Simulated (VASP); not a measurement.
# SrIr2 (Fd-3m) in VASP: density of states with LDA

Aim: the density of states of SrIr2 with LDA.

Program: VASP 6.6.1. These are calculated values, not measurements. Logs are shortened: lines on timing, memory, paths and dates and some standing lists are left out, and cuts for length are marked.

### 1 The cell of the first run

The structure is cubic, space group Fd-3m (No. 227). The conventional cell has a = 7.581 Å, b = 7.581 Å, c = 7.581 Å, α = 90.00°, β = 90.00°, γ = 90.00°. Within 4.1 Å of Sr (site symmetry -43m) lie 12 Ir at 3.14 Å and 4 Sr at 3.28 Å. Ir (site symmetry -3m) has 6 Ir at 2.68 Å and 6 Sr at 3.14 Å within 3.5 Å.

### 2 Density of states, LDA

Input file POSCAR:

```
SrIr2
1.0
    0.0000000000      3.7907107667      3.7907107667
    3.7907107667      0.0000000000      3.7907107667
    3.7907107667      3.7907107667      0.0000000000
Sr Ir
2 4
Direct
    0.0000000000      0.0000000000      0.0000000000
    0.2500000000      0.2500000000      0.2500000000
    0.6250000000      0.6250000000      0.6250000000
    0.1250000000      0.6250000000      0.6250000000
    0.6250000000      0.6250000000      0.1250000000
    0.6250000000      0.1250000000      0.6250000000
```

Input file INCAR.step1:

```
PREC     = Accurate       # precision mode
ENCUT    = 520            # plane-wave cutoff, eV
EDIFF    = 1E-6           # SCF threshold, eV
ISMEAR   = 0              # smearing method
SIGMA    = 0.1            # smearing width, eV
LREAL    = False          # projectors in reciprocal space
LASPH    = True           # aspherical terms in the spheres
NELM     = 60             # most SCF steps
ALGO     = Fast           # electronic algorithm
ISIF     = 2              # what is computed and relaxed
LWAVE    = False          # write WAVECAR
LCHARG   = True           # write CHGCAR
LMAXMIX  = 4              # l up to which the mixer works
NBANDS   = 37             # bands
```

Input file KPOINTS.step1:

```
regular mesh
0
Gamma
  8 8 8
```

Input file INCAR.step2:

```
PREC     = Accurate       # precision mode
ENCUT    = 520            # plane-wave cutoff, eV
EDIFF    = 1E-6           # SCF threshold, eV
ISMEAR   = -5             # smearing method
SIGMA    = 0.1            # smearing width, eV
LREAL    = False          # projectors in reciprocal space
LASPH    = True           # aspherical terms in the spheres
NELM     = 60             # most SCF steps
ALGO     = Fast           # electronic algorithm
ISIF     = 2              # what is computed and relaxed
LWAVE    = False          # write WAVECAR
LCHARG   = False          # write CHGCAR
LMAXMIX  = 4              # l up to which the mixer works
LORBIT   = 11             # projections on sites
NBANDS   = 37             # bands
NEDOS    = 1001           # points of the DOS
ICHARG   = 11             # starting density
```

Input file KPOINTS.step2:

```
regular mesh
0
Gamma
  12 12 12
```

Potentials or basis: VASP PAW LDA potentials, release 64 (Sr_sv, Ir).

The run is started by

```bash
> cat potpaw_LDA.64/Sr_sv/POTCAR potpaw_LDA.64/Ir/POTCAR > POTCAR
> cp INCAR.step1 INCAR
> cp KPOINTS.step1 KPOINTS
> mpirun -np 1 vasp_std > vasp.out
> cp INCAR.step2 INCAR
> cp KPOINTS.step2 KPOINTS
> mpirun -np 1 vasp_std > vasp.out
```

OUTCAR:

```text
PREC = Accurate
   ENCUT = 520
   EDIFF = 1E-6
   ISMEAR = -5
   LREAL = False
   LASPH = True
   NELM = 60
   ISIF = 2
   LORBIT = 11
   ICHARG = 11

 ion  position               nearest neighbor table
   1  0.000  0.000  0.000-   3 3.14   3 3.14   4 3.14   5 3.14   6 3.14   5 3.14   3 3.14   4 3.14
                             6 3.14   6 3.14   5 3.14   4 3.14   2 3.28   2 3.28   2 3.28   2 3.28
   2  0.250  0.250  0.250-   4 3.14   5 3.14   6 3.14   3 3.14   3 3.14   6 3.14   3 3.14   4 3.14
                             5 3.14   4 3.14   5 3.14   6 3.14   1 3.28   1 3.28   1 3.28   1 3.28
   3  0.625  0.625  0.625-   4 2.68   5 2.68   6 2.68   5 2.68   6 2.68   4 2.68   1 3.14   2 3.14
                             1 3.14   2 3.14   1 3.14   2 3.14
   4  0.125  0.625  0.625-   3 2.68   5 2.68   6 2.68   3 2.68   5 2.68   6 2.68   1 3.14   2 3.14
                             2 3.14   1 3.14   2 3.14   1 3.14
   5  0.625  0.625  0.125-   3 2.68   3 2.68   4 2.68   6 2.68   6 2.68   4 2.68   1 3.14   2 3.14
                             1 3.14   2 3.14   1 3.14   2 3.14
   6  0.625  0.125  0.625-   3 2.68   5 2.68   3 2.68   4 2.68   5 2.68   4 2.68   1 3.14   2 3.14
                             1 3.14   2 3.14   1 3.14   2 3.14

  LATTYP: Found a face centered cubic cell.
 ALAT       =     7.5814215334

  Lattice vectors:

 A1 = (   0.0000000000,   3.7907107667,   3.7907107667)
 A2 = (   3.7907107667,   0.0000000000,   3.7907107667)
 A3 = (   3.7907107667,   3.7907107667,   0.0000000000)

Analysis of symmetry for initial positions (statically):
=====================================================================
 Subroutine PRICEL returns:
 Original cell was already a primitive cell.

 Routine SETGRP: Setting up the symmetry group for a
 face centered cubic supercell.

 Subroutine GETGRP returns: Found 48 space group operations
 (whereof 24 operations were pure point group operations)
 out of a pool of 48 trial point group operations.

The static configuration has the point symmetry T_d .
 The point group associated with its full space group is O_h .

Analysis of symmetry for dynamics (positions and initial velocities):
=====================================================================
 Subroutine PRICEL returns:
 Original cell was already a primitive cell.

 Routine SETGRP: Setting up the symmetry group for a
 face centered cubic supercell.

 Subroutine GETGRP returns: Found 48 space group operations
 (whereof 24 operations were pure point group operations)
 out of a pool of 48 trial point group operations.

The dynamic configuration has the point symmetry T_d .
 The point group associated with its full space group is O_h .

 Subroutine INISYM returns: Found 48 space group operations
 (whereof 24 operations are pure point group operations),
 and found     1 'primitive' translations

----------------------------------------------------------------------------------------

                                     Primitive cell

  volume of cell :     108.9411

  direct lattice vectors                    reciprocal lattice vectors
     0.000000000  3.790710767  3.790710767    -0.131901385  0.131901385  0.131901385
     3.790710767  0.000000000  3.790710767     0.131901385 -0.131901385  0.131901385
     3.790710767  3.790710767  0.000000000     0.131901385  0.131901385 -0.131901385

  length of vectors
     5.360874577  5.360874577  5.360874577     0.228459900  0.228459900  0.228459900

  position of ions in fractional coordinates (direct lattice)
     0.000000000  0.000000000  0.000000000
     0.250000000  0.250000000  0.250000000
     0.625000000  0.625000000  0.625000000
     0.125000000  0.625000000  0.625000000
     0.625000000  0.625000000  0.125000000
     0.625000000  0.125000000  0.625000000

  ion indices of the primitive-cell ions
   primitive index   ion index
                 1           1
                 2           2
                 3           3
                 4           4
                 5           5
                 6           6

----------------------------------------------------------------------------------------

 KPOINTS: regular mesh

Automatic generation of k-mesh.
 Grid dimensions read from file:
 generate k-points for:   12   12   12

 Generating k-lattice:

  Cartesian coordinates                     Fractional coordinates (reciprocal lattice)
    -0.010991782  0.010991782  0.010991782     0.083333333  0.000000000  0.000000000
     0.010991782 -0.010991782  0.010991782     0.000000000  0.083333333  0.000000000
     0.010991782  0.010991782 -0.010991782     0.000000000  0.000000000  0.083333333

  Length of vectors
     0.019038325  0.019038325  0.019038325

  Shift w.r.t. Gamma in fractional coordinates (k-lattice)
     0.000000000  0.000000000  0.000000000

 TETIRR: Found    247 inequivalent tetrahedra from    10368

 Subroutine IBZKPT returns following result:
 ===========================================

 Found     72 irreducible k-points:

 Following reciprocal coordinates:
            Coordinates               Weight
  0.000000  0.000000  0.000000      1.000000
  0.083333  0.000000  0.000000      8.000000
  0.166667  0.000000  0.000000      8.000000
  0.250000  0.000000  0.000000      8.000000
  0.333333  0.000000  0.000000      8.000000
  0.416667  0.000000  0.000000      8.000000
[... 16 lines left out ...]
  0.500000  0.166667  0.000000     24.000000
 -0.416667  0.166667  0.000000     24.000000
 [... further k-points ...]
   k-points           NKPTS =     72   k-points in BZ     NKDIM =     72   number of bands    NBANDS=     37
   number of dos      NEDOS =   1001   number of ions     NIONS =      6
   total plane-waves  NPLWV =  64000
   dimension x,y,z NGX =    40 NGY =   40 NGZ =   40
   dimension x,y,z NGXF=    80 NGYF=   80 NGZF=   80
   ions per type =               2   4
   NGX,Y,Z   is equivalent  to a cutoff of  12.40, 12.40, 12.40 a.u.
   NGXF,Y,Z  is equivalent  to a cutoff of  24.81, 24.81, 24.81 a.u.
 SYSTEM =  unknown system
   PREC   = accura    normal or accurate (medium, high low for compatibility)
   ISTART =      0    job   : 0-new  1-cont  2-samecut
   ICHARG =     11    charge: 1-file 2-atom 10-const
   ISPIN  =      1    spin polarized calculation?
   LNONCOLLINEAR =      F non collinear calculations
   LSORBIT =      F    spin-orbit coupling
   LASPH  =      T    aspherical Exc in radial PAW
   ENCUT  =  520.0 eV  38.22 Ry    6.18 a.u.   9.97  9.97  9.97*2*pi/ulx,y,z
   NELM   =     60;   NELMIN=  2; NELMDL=  0     # of ELM steps
   EDIFF  = 0.1E-05   stopping-criterion for ELM
   LREAL  =      F    real-space projection
   EDIFFG = 0.1E-04   stopping-criterion for IOM
   NSW    =      0    number of steps for IOM
   IBRION =     -1    ionic relax: 0-MD 1-quasi-New 2-CG
   NFREE  =      0    steps in history (QN), initial steepest desc. (CG)
   ISIF   =      2    stress and relaxation
   ISYM   =      2    0-nonsym 1-usesym 2-fastsym
   POTIM  = 0.5000    time-step for ionic-motion
   TEBEG  =    0.0;   TEEND  =   0.0 temperature during run
   PSTRESS=    0.0 pullay stress
   NELECT =      56.0000    total number of electrons
   NUPDOWN=      -1.0000    fix difference up-down
   EMIN   =  10.00;   EMAX   =-10.00  energy-range for DOS
   EFERMI =   0.00;   METHOD = LEGACY
   ISMEAR =    -5;   SIGMA  =   0.10  broadening in eV -4-tet -1-fermi 0-gaus
   EFERMI_NEDOS =   21; number of points for ismear=-14 and -15
   IALGO  =     68    algorithm
   IMIX   =      4    mixing-type and parameters
     AMIX     =   0.40;   BMIX     =  1.00
     AMIX_MAG =   1.60;   BMIX_MAG =  1.00
  volume/ion in A,a.u.               =      18.16       122.53
  Fermi-wavevector in a.u.,A,eV,Ry     =   1.311415  2.478215 23.399431  1.719810
  Thomas-Fermi vector in A             =   2.441878
   LORBIT       =     11    0 simple, 1 ext, 2 COOP (PROOUT), +10 PAW based schemes
   GGA     = CA    functional components
   LHFCALC =     F    Hartree Fock is set to
   AEXX    =    0.0000 exact exchange contribution
   IVDW    =     0    specifies the selected vdW correction
   LEPSILON=     F    determine dielectric tensor
   LRPA    =     F    only Hartree local field effects (RPA)
 non-spin polarized calculation
 RMM-DIIS sequential band-by-band and
 Fermi weights with tetrahedron method with Bloechl corrections
  energy-cutoff  :      520.00
  volume of cell :      108.94
 maximum number of plane-waves:      2954

 number of electron      56.0000003 magnetization

 Free energy of the ion-electron system (eV)
  ---------------------------------------------------
  ext. energy  EPLUGINS =         0.00000000
  ---------------------------------------------------
  free energy    TOTEN  =       -46.81535622 eV

  energy without entropy =      -46.81535622  energy(sigma->0) =      -46.81535622

 E-fermi :   6.3572     XC(G=0): -12.3501

 val. band max:        6.3813272620   @ k =   0.4167   0.0000   0.0000
 cond. band min:       6.3260158891   @ k =   0.4167   0.4167   0.0000
 fundamental gap:     -0.0553113729
 Fermi energy:         6.3572049627

 k-point     1 :       0.0000    0.0000    0.0000
  band No.  band energies     occupation
      1     -27.4350      2.00000
      2     -27.1750      2.00000
      3     -10.0070      2.00000
      4     -10.0070      2.00000
      5     -10.0070      2.00000
      6      -9.3761      2.00000
[... 29 lines left out ...]
     36      11.1208      0.00000
     37      11.1208      0.00000

 k-point     2 :       0.0833    0.0000    0.0000
  band No.  band energies     occupation
      1     -27.4316      2.00000
      2     -27.1784      2.00000
      3     -10.0101      2.00000
      4     -10.0101      2.00000
      5     -10.0032      2.00000
      6      -9.3867      2.00000
[... 29 lines left out ...]
     36      11.0561      0.00000
     37      11.0602      0.00000

 k-point     3 :       0.1667    0.0000    0.0000
  band No.  band energies     occupation
      1     -27.4216      2.00000
      2     -27.1882      2.00000
      3     -10.0181      2.00000
      4     -10.0181      2.00000
      5      -9.9997      2.00000
      6      -9.4066      2.00000
[... 29 lines left out ...]
     36      10.8921      0.00000
     37      10.8925      0.00000
[... 761 lines left out ...]
 k-point    23 :       0.5000    0.1667    0.0000
  band No.  band energies     occupation
      1     -27.3590      2.00000
      2     -27.2497      2.00000
      3     -10.1648      2.00000
      4     -10.0722      2.00000
      5      -9.9182      2.00000
      6      -9.4808      2.00000
[... 29 lines left out ...]
     36      10.5522      0.00000
     37      11.0166      0.00000

 k-point    24 :      -0.4167    0.1667    0.0000
  band No.  band energies     occupation
      1     -27.3570      2.00000
      2     -27.2516      2.00000
      3     -10.1747      2.00000
      4     -10.0644      2.00000
      5      -9.9246      2.00000
      6      -9.4724      2.00000
[... 29 lines left out ...]
     36      10.4775      0.00000
     37      11.0809      0.00000

 [... further k-points ...]

------------------------ aborting loop because EDIFF is reached ----------------------------------------

  FORCE on cell =-STRESS in cart. coord.  units (eV):
  Direction    XX          YY          ZZ          XY          YZ          ZX
  --------------------------------------------------------------------------------------
  -------------------------------------------------------------------------------------
  Total        0.8544940      0.8544940      0.8544940      0.0000000      0.0000000      0.0000000
  in kB       12.5668853     12.5668853     12.5668853      0.0000000      0.0000000      0.0000000
  external PRESSURE =      12.5668853 kB  Pullay stress =       0.0000000 kB

 VOLUME and BASIS-vectors are now :
 -----------------------------------------------------------------------------
  energy-cutoff  :      520.00
  volume of cell :      108.94
      direct lattice vectors                 reciprocal lattice vectors
     0.000000000  3.790710767  3.790710767    -0.131901385  0.131901385  0.131901385
     3.790710767  0.000000000  3.790710767     0.131901385 -0.131901385  0.131901385
     3.790710767  3.790710767  0.000000000     0.131901385  0.131901385 -0.131901385

 POSITION                                       TOTAL-FORCE (eV/Angst)
 -----------------------------------------------------------------------------------
      0.00000      0.00000      0.00000        -0.000000     -0.000000     -0.000000
      1.89536      1.89536      1.89536         0.000000      0.000000      0.000000
      4.73839      4.73839      4.73839         0.000000     -0.000000     -0.000000
      4.73839      2.84303      2.84303         0.000000     -0.000000     -0.000000
      2.84303      2.84303      4.73839         0.000000     -0.000000     -0.000000
      2.84303      4.73839      2.84303         0.000000     -0.000000     -0.000000
 -----------------------------------------------------------------------------------
    total drift:                                0.000000      0.000000      0.000000

  FREE ENERGIE OF THE ION-ELECTRON SYSTEM (eV)
  ---------------------------------------------------
  free  energy   TOTEN  =       -46.8153562179 eV

  energy  without entropy=      -46.8153562179  energy(sigma->0) =      -46.81535622

 total charge

# of ion       s       p       d       tot
------------------------------------------
    1        2.042   5.797   0.373   8.212
    2        2.042   5.797   0.373   8.212
    3        0.756   0.522   7.075   8.353
    4        0.756   0.522   7.075   8.353
    5        0.756   0.522   7.075   8.353
    6        0.756   0.522   7.075   8.353
--------------------------------------------------
tot          7.107  13.682  29.047  49.835
```

It took 4.6 min on 1 thread of Intel Xeon 6975P-C (Granite Rapids), shared host; peak memory 0.36 GiB.

Results:

| Property | Result |
| --- | --- |
| Valence electrons inside the program's atomic spheres | Sr 8.21; Ir 8.35 |

Levels at points of the mesh, in eV from the Fermi level:
```
           k point  band 26  band 27  band 28  band 29  band 30  band 31
(0.00, 0.00, 0.00)    -0.20     0.79     0.79     1.38     1.45     1.45
(0.50, 0.00, 0.00)    -0.44    -0.39     0.02     0.02     2.01     2.41
(0.50, 0.50, 0.00)    -1.64    -0.32    -0.32    -0.20    -0.20     1.95
```

Caveat: spin-orbit coupling is left out, which moves the levels of the heavy elements; tetrahedron occupations give inexact forces and stress in metals.
